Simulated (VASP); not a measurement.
# NaLiICl (P4/mmm) in VASP: notebook

NaLiICl is run at these levels: PBEsol; tasks: single point.

All numbers are computed with VASP 6.6.1; they aren't measurements. Logs are shortened: lines on timing, memory, paths and dates and some standing lists are left out, and cuts for length are marked.

## (1) The cell of the first run

It takes space group P4/mmm (No. 123, tetragonal). The conventional cell has a = 4.255 Å, b = 4.255 Å, c = 5.718 Å, α = 90.00°, β = 90.00°, γ = 90.00°. Within 3.8 Å of Na (site symmetry 4/mmm) lie 2 I at 2.86 Å and 4 Cl at 3.01 Å. Li (site symmetry 4/mmm) has 2 Cl at 2.86 Å and 4 I at 3.01 Å within 3.8 Å. I (site symmetry 4/mmm) has 2 Na at 2.86 Å and 4 Li at 3.01 Å within 3.8 Å. Cl (site symmetry 4/mmm) has 2 Li at 2.86 Å and 4 Na at 3.01 Å within 3.8 Å.

## (2) Single point, PBEsol (strain +0.040 along x and y, -0.080 along z)

Contents of INCAR:

```
SYSTEM = NaLiICl
ALGO = Normal
EDIFF = 1E-7
ENCUT = 520
GGA = PS
ISIF = 2
ISMEAR = 0
LASPH = .TRUE.
LCHARG = .FALSE.
LREAL = .FALSE.
LWAVE = .FALSE.
NBANDS = 20
NELM = 60
PREC = Accurate
SIGMA = 0.05
```

Contents of KPOINTS:

```
k-points
0
G
  6 6 4
  0 0 0
```

Contents of POSCAR:

```
NaLiICl
1.0
    4.2553014400      0.0000000000      0.0000000000
    0.0000000000      4.2553014400      0.0000000000
    0.0000000000      0.0000000000      5.7181164800
Na Li I Cl
1 1 1 1
Direct
    0.5000000000      0.5000000000      0.5000000000
    0.0000000000      0.0000000000      0.0000000000
    0.5000000000      0.5000000000      0.0000000000
    0.0000000000      0.0000000000      0.5000000000
```

Potentials or basis: VASP PAW PBE potentials, release 64 (Na_pv, Li_sv, I, Cl).

The run is started by

```
> cat potpaw_PBE.64/Na_pv/POTCAR potpaw_PBE.64/Li_sv/POTCAR potpaw_PBE.64/I/POTCAR potpaw_PBE.64/Cl/POTCAR > POTCAR
> mpirun -np 1 vasp_std > vasp.out
```

OUTCAR:

```text
SYSTEM = NaLiICl
   EDIFF = 1E-7
   ENCUT = 520
   GGA = PS
   ISIF = 2
   ISMEAR = 0
   LASPH = .TRUE.
   LREAL = .FALSE.
   NELM = 60
   PREC = Accurate

 ion  position               nearest neighbor table
   1  0.500  0.500  0.500-   3 2.86   3 2.86
   2  0.000  0.000  0.000-   3 3.01   3 3.01   3 3.01   3 3.01
   3  0.500  0.500  0.000-   1 2.86   1 2.86   2 3.01   2 3.01   2 3.01   2 3.01
   4  0.000  0.000  0.500-

  LATTYP: Found a simple tetragonal cell.
 ALAT       =     4.2553014400
 C/A-ratio  =     1.3437629650

  Lattice vectors:

 A1 = (   4.2553014400,   0.0000000000,   0.0000000000)
 A2 = (   0.0000000000,   4.2553014400,   0.0000000000)
 A3 = (   0.0000000000,   0.0000000000,   5.7181164800)

Analysis of symmetry for initial positions (statically):
=====================================================================
 Subroutine PRICEL returns:
 Original cell was already a primitive cell.

 Routine SETGRP: Setting up the symmetry group for a
 simple tetragonal supercell.

 Subroutine GETGRP returns: Found 16 space group operations
 (whereof 16 operations were pure point group operations)
 out of a pool of 16 trial point group operations.

The static configuration has the point symmetry D_4h.

Analysis of symmetry for dynamics (positions and initial velocities):
=====================================================================
 Subroutine PRICEL returns:
 Original cell was already a primitive cell.

 Routine SETGRP: Setting up the symmetry group for a
 simple tetragonal supercell.

 Subroutine GETGRP returns: Found 16 space group operations
 (whereof 16 operations were pure point group operations)
 out of a pool of 16 trial point group operations.

The dynamic configuration has the point symmetry D_4h.

 Subroutine INISYM returns: Found 16 space group operations
 (whereof 16 operations are pure point group operations),
 and found     1 'primitive' translations

----------------------------------------------------------------------------------------

                                     Primitive cell

  volume of cell :     103.5413

  direct lattice vectors                    reciprocal lattice vectors
     4.255301440  0.000000000  0.000000000     0.235000978  0.000000000  0.000000000
     0.000000000  4.255301440  0.000000000     0.000000000  0.235000978  0.000000000
     0.000000000  0.000000000  5.718116480     0.000000000  0.000000000  0.174882761

  length of vectors
     4.255301440  4.255301440  5.718116480     0.235000978  0.235000978  0.174882761

  position of ions in fractional coordinates (direct lattice)
     0.500000000  0.500000000  0.500000000
     0.000000000  0.000000000  0.000000000
     0.500000000  0.500000000  0.000000000
     0.000000000  0.000000000  0.500000000

  ion indices of the primitive-cell ions
   primitive index   ion index
                 1           1
                 2           2
                 3           3
                 4           4

----------------------------------------------------------------------------------------

 KPOINTS: k-points

Automatic generation of k-mesh.
 Grid dimensions read from file:
 generate k-points for:    6    6    4

 Generating k-lattice:

  Cartesian coordinates                     Fractional coordinates (reciprocal lattice)
     0.039166830  0.000000000  0.000000000     0.166666667  0.000000000  0.000000000
     0.000000000  0.039166830  0.000000000     0.000000000  0.166666667  0.000000000
     0.000000000  0.000000000  0.043720690     0.000000000  0.000000000  0.250000000

  Length of vectors
     0.039166830  0.039166830  0.043720690

  Shift w.r.t. Gamma in fractional coordinates (k-lattice)
     0.000000000  0.000000000  0.000000000

 Subroutine IBZKPT returns following result:
 ===========================================

 Found     30 irreducible k-points:

 Following reciprocal coordinates:
            Coordinates               Weight
  0.000000  0.000000  0.000000      1.000000
  0.166667  0.000000  0.000000      4.000000
  0.333333  0.000000  0.000000      4.000000
  0.500000  0.000000  0.000000      2.000000
  0.166667  0.166667  0.000000      4.000000
  0.333333  0.166667  0.000000      8.000000
[... 16 lines left out ...]
  0.333333  0.000000  0.500000      4.000000
  0.500000  0.000000  0.500000      2.000000
 [... further k-points ...]
   k-points           NKPTS =     30   k-points in BZ     NKDIM =     30   number of bands    NBANDS=     20
   number of dos      NEDOS =    301   number of ions     NIONS =      4
   total plane-waves  NPLWV =  49152
   dimension x,y,z NGX =    32 NGY =   32 NGZ =   48
   dimension x,y,z NGXF=    64 NGYF=   64 NGZF=   96
   ions per type =               1   1   1   1
   NGX,Y,Z   is equivalent  to a cutoff of  12.50, 12.50, 13.96 a.u.
   NGXF,Y,Z  is equivalent  to a cutoff of  25.00, 25.00, 27.91 a.u.
 SYSTEM =  NaLiICl
   PREC   = accura    normal or accurate (medium, high low for compatibility)
   ISTART =      0    job   : 0-new  1-cont  2-samecut
   ICHARG =      2    charge: 1-file 2-atom 10-const
   ISPIN  =      1    spin polarized calculation?
   LNONCOLLINEAR =      F non collinear calculations
   LSORBIT =      F    spin-orbit coupling
   LASPH  =      T    aspherical Exc in radial PAW
   ENCUT  =  520.0 eV  38.22 Ry    6.18 a.u.   7.91  7.91 10.63*2*pi/ulx,y,z
   NELM   =     60;   NELMIN=  2; NELMDL= -5     # of ELM steps
   EDIFF  = 0.1E-06   stopping-criterion for ELM
   LREAL  =      F    real-space projection
   EDIFFG = 0.1E-05   stopping-criterion for IOM
   NSW    =      0    number of steps for IOM
   IBRION =     -1    ionic relax: 0-MD 1-quasi-New 2-CG
   NFREE  =      0    steps in history (QN), initial steepest desc. (CG)
   ISIF   =      2    stress and relaxation
   ISYM   =      2    0-nonsym 1-usesym 2-fastsym
   POTIM  = 0.5000    time-step for ionic-motion
   TEBEG  =    0.0;   TEEND  =   0.0 temperature during run
   PSTRESS=    0.0 pullay stress
   NELECT =      24.0000    total number of electrons
   NUPDOWN=      -1.0000    fix difference up-down
   EMIN   =  10.00;   EMAX   =-10.00  energy-range for DOS
   EFERMI =   0.00;   METHOD = LEGACY
   ISMEAR =     0;   SIGMA  =   0.05  broadening in eV -4-tet -1-fermi 0-gaus
   EFERMI_NEDOS =   21; number of points for ismear=-14 and -15
   IALGO  =     38    algorithm
   IMIX   =      4    mixing-type and parameters
     AMIX     =   0.40;   BMIX     =  1.00
     AMIX_MAG =   1.60;   BMIX_MAG =  1.00
  volume/ion in A,a.u.               =      25.89       174.68
  Fermi-wavevector in a.u.,A,eV,Ry     =   1.005636  1.900376 13.759615  1.011303
  Thomas-Fermi vector in A             =   2.138328
   LORBIT       =      0    0 simple, 1 ext, 2 COOP (PROOUT), +10 PAW based schemes
   GGA     = PS    functional components
   LHFCALC =     F    Hartree Fock is set to
   AEXX    =    0.0000 exact exchange contribution
   IVDW    =     0    specifies the selected vdW correction
   LEPSILON=     F    determine dielectric tensor
   LRPA    =     F    only Hartree local field effects (RPA)
 non-spin polarized calculation
 Gauss-broadening in eV      SIGMA  =   0.05
  energy-cutoff  :      520.00
  volume of cell :      103.54
 maximum number of plane-waves:      2820
 NGX is ok and might be reduce to    32
   NGX = 15   NGY = 15   NGZ = 21

 number of electron      23.9999975 magnetization

 Free energy of the ion-electron system (eV)
  ---------------------------------------------------
  ext. energy  EPLUGINS =         0.00000000
  ---------------------------------------------------
  free energy    TOTEN  =       -12.85033976 eV

  energy without entropy =      -12.85033976  energy(sigma->0) =      -12.85033976

 E-fermi :   0.8845     XC(G=0):  -8.1261

 val. band max:        0.5817303089   @ k =   0.5000   0.0000   0.5000
 cond. band min:       4.8090678416   @ k =   0.0000   0.0000   0.0000
 fundamental gap:      4.2273375327
 Fermi energy:         0.8845116117

 k-point     1 :       0.0000    0.0000    0.0000
  band No.  band energies     occupation
      1     -43.7482      2.00000
      2     -21.0643      2.00000
      3     -21.0125      2.00000
      4     -21.0125      2.00000
      5     -12.2647      2.00000
      6     -10.4497      2.00000
[... 12 lines left out ...]
     19      10.3774      0.00000
     20      11.0446      0.00000

 k-point     2 :       0.1667    0.0000    0.0000
  band No.  band energies     occupation
      1     -43.7482      2.00000
      2     -21.0641      2.00000
      3     -21.0142      2.00000
      4     -21.0123      2.00000
      5     -12.2405      2.00000
      6     -10.4192      2.00000
[... 12 lines left out ...]
     19      10.1261      0.00000
     20      10.5298      0.00000

 k-point     3 :       0.3333    0.0000    0.0000
  band No.  band energies     occupation
      1     -43.7482      2.00000
      2     -21.0639      2.00000
      3     -21.0175      2.00000
      4     -21.0119      2.00000
      5     -12.1911      2.00000
      6     -10.3560      2.00000
[... 12 lines left out ...]
     19      10.2530      0.00000
     20      10.5670      0.00000

 k-point     4 :       0.5000    0.0000    0.0000
  band No.  band energies     occupation
      1     -43.7482      2.00000
      2     -21.0638      2.00000
      3     -21.0192      2.00000
      4     -21.0118      2.00000
      5     -12.1660      2.00000
      6     -10.3234      2.00000
[... 429 lines left out ...]
 k-point    23 :       0.3333    0.0000    0.5000
  band No.  band energies     occupation
      1     -43.7482      2.00000
      2     -21.0656      2.00000
      3     -21.0174      2.00000
      4     -21.0119      2.00000
      5     -12.1855      2.00000
      6     -10.3276      2.00000
[... 12 lines left out ...]
     19       9.7140      0.00000
     20       9.9704      0.00000

 k-point    24 :       0.5000    0.0000    0.5000
  band No.  band energies     occupation
      1     -43.7482      2.00000
      2     -21.0655      2.00000
      3     -21.0191      2.00000
      4     -21.0117      2.00000
      5     -12.1663      2.00000
      6     -10.2801      2.00000
[... 12 lines left out ...]
     19      10.2065      0.00000
     20      10.5220      0.00000

 [... further k-points ...]

------------------------ aborting loop because EDIFF is reached ----------------------------------------

  FORCE on cell =-STRESS in cart. coord.  units (eV):
  Direction    XX          YY          ZZ          XY          YZ          ZX
  --------------------------------------------------------------------------------------
  -------------------------------------------------------------------------------------
  Total       -1.2818457     -1.2818457      1.2018249      0.0000000      0.0000000      0.0000000
  in kB      -19.8350209    -19.8350209     18.5967951      0.0000000      0.0000000      0.0000000
  external PRESSURE =      -7.0244156 kB  Pullay stress =       0.0000000 kB

 VOLUME and BASIS-vectors are now :
 -----------------------------------------------------------------------------
  energy-cutoff  :      520.00
  volume of cell :      103.54
      direct lattice vectors                 reciprocal lattice vectors
     4.255301440  0.000000000  0.000000000     0.235000978  0.000000000  0.000000000
     0.000000000  4.255301440  0.000000000     0.000000000  0.235000978  0.000000000
     0.000000000  0.000000000  5.718116480     0.000000000  0.000000000  0.174882761

 POSITION                                       TOTAL-FORCE (eV/Angst)
 -----------------------------------------------------------------------------------
      2.12765      2.12765      2.85906         0.000000      0.000000      0.000000
      0.00000      0.00000      0.00000         0.000000      0.000000      0.000000
      2.12765      2.12765      0.00000         0.000000      0.000000      0.000000
      0.00000      0.00000      2.85906         0.000000      0.000000      0.000000
 -----------------------------------------------------------------------------------
    total drift:                                0.000000     -0.000000     -0.000000

  FREE ENERGIE OF THE ION-ELECTRON SYSTEM (eV)
  ---------------------------------------------------
  free  energy   TOTEN  =       -12.8503397646 eV

  energy  without entropy=      -12.8503397646  energy(sigma->0) =      -12.85033976
```

Wall time 42 s (1 thread of Intel Xeon Platinum 8175M at 2.50GHz (Skylake/Cascade Lake), shared host); peak memory 0.25 GiB.

Results:

```yaml
Free_energy: -12.8503 eV
Band_gap_on_the_k_mesh: 4.23 eV (least direct gap 4.29 eV)
```

Levels at points of the mesh, in eV from the valence-band top:
| k point | band 8 | band 9 | band 10 | band 11 | band 12 | band 13 | band 14 | band 15 | band 16 | band 17 |
| --- | --- | --- | --- | --- | --- | --- | --- | --- | --- | --- |
| (0.00, 0.00, 0.00) | -1.12 | -1.12 | -0.20 | -0.06 | -0.06 | 4.23 | 5.46 | 6.15 | 9.19 | 9.19 |
| (0.50, 0.00, 0.00) | -1.71 | -1.47 | -0.99 | -0.84 | -0.01 | 5.87 | 7.18 | 7.21 | 7.38 | 7.43 |
| (0.50, 0.50, 0.00) | -2.35 | -1.30 | -0.88 | -0.88 | -0.69 | 4.89 | 6.24 | 6.45 | 6.45 | 10.14 |
| (0.00, 0.00, 0.50) | -1.45 | -0.88 | -0.88 | -0.37 | -0.37 | 5.79 | 6.58 | 6.74 | 7.93 | 7.96 |
| (0.50, 0.00, 0.50) | -2.37 | -0.82 | -0.52 | -0.32 | 0.00 | 5.06 | 5.40 | 6.76 | 8.60 | 8.68 |
| (0.50, 0.50, 0.50) | -1.88 | -1.56 | -1.56 | -1.33 | -1.04 | 6.02 | 7.51 | 7.51 | 7.64 | 8.41 |

Caveat: the cell differs from its parent crystal (strain +0.040 along x and y, -0.080 along z); the cutoff is under 1.25 times the usual one of these potentials, so pressure, stress and relaxed cells hold a basis-set (Pulay) error; the PAW data sets were made with another functional, which shifts forces and pressure a little; spin-orbit coupling is left out, which moves the levels of the heavy elements.

(Continued in part 2 of 2.)
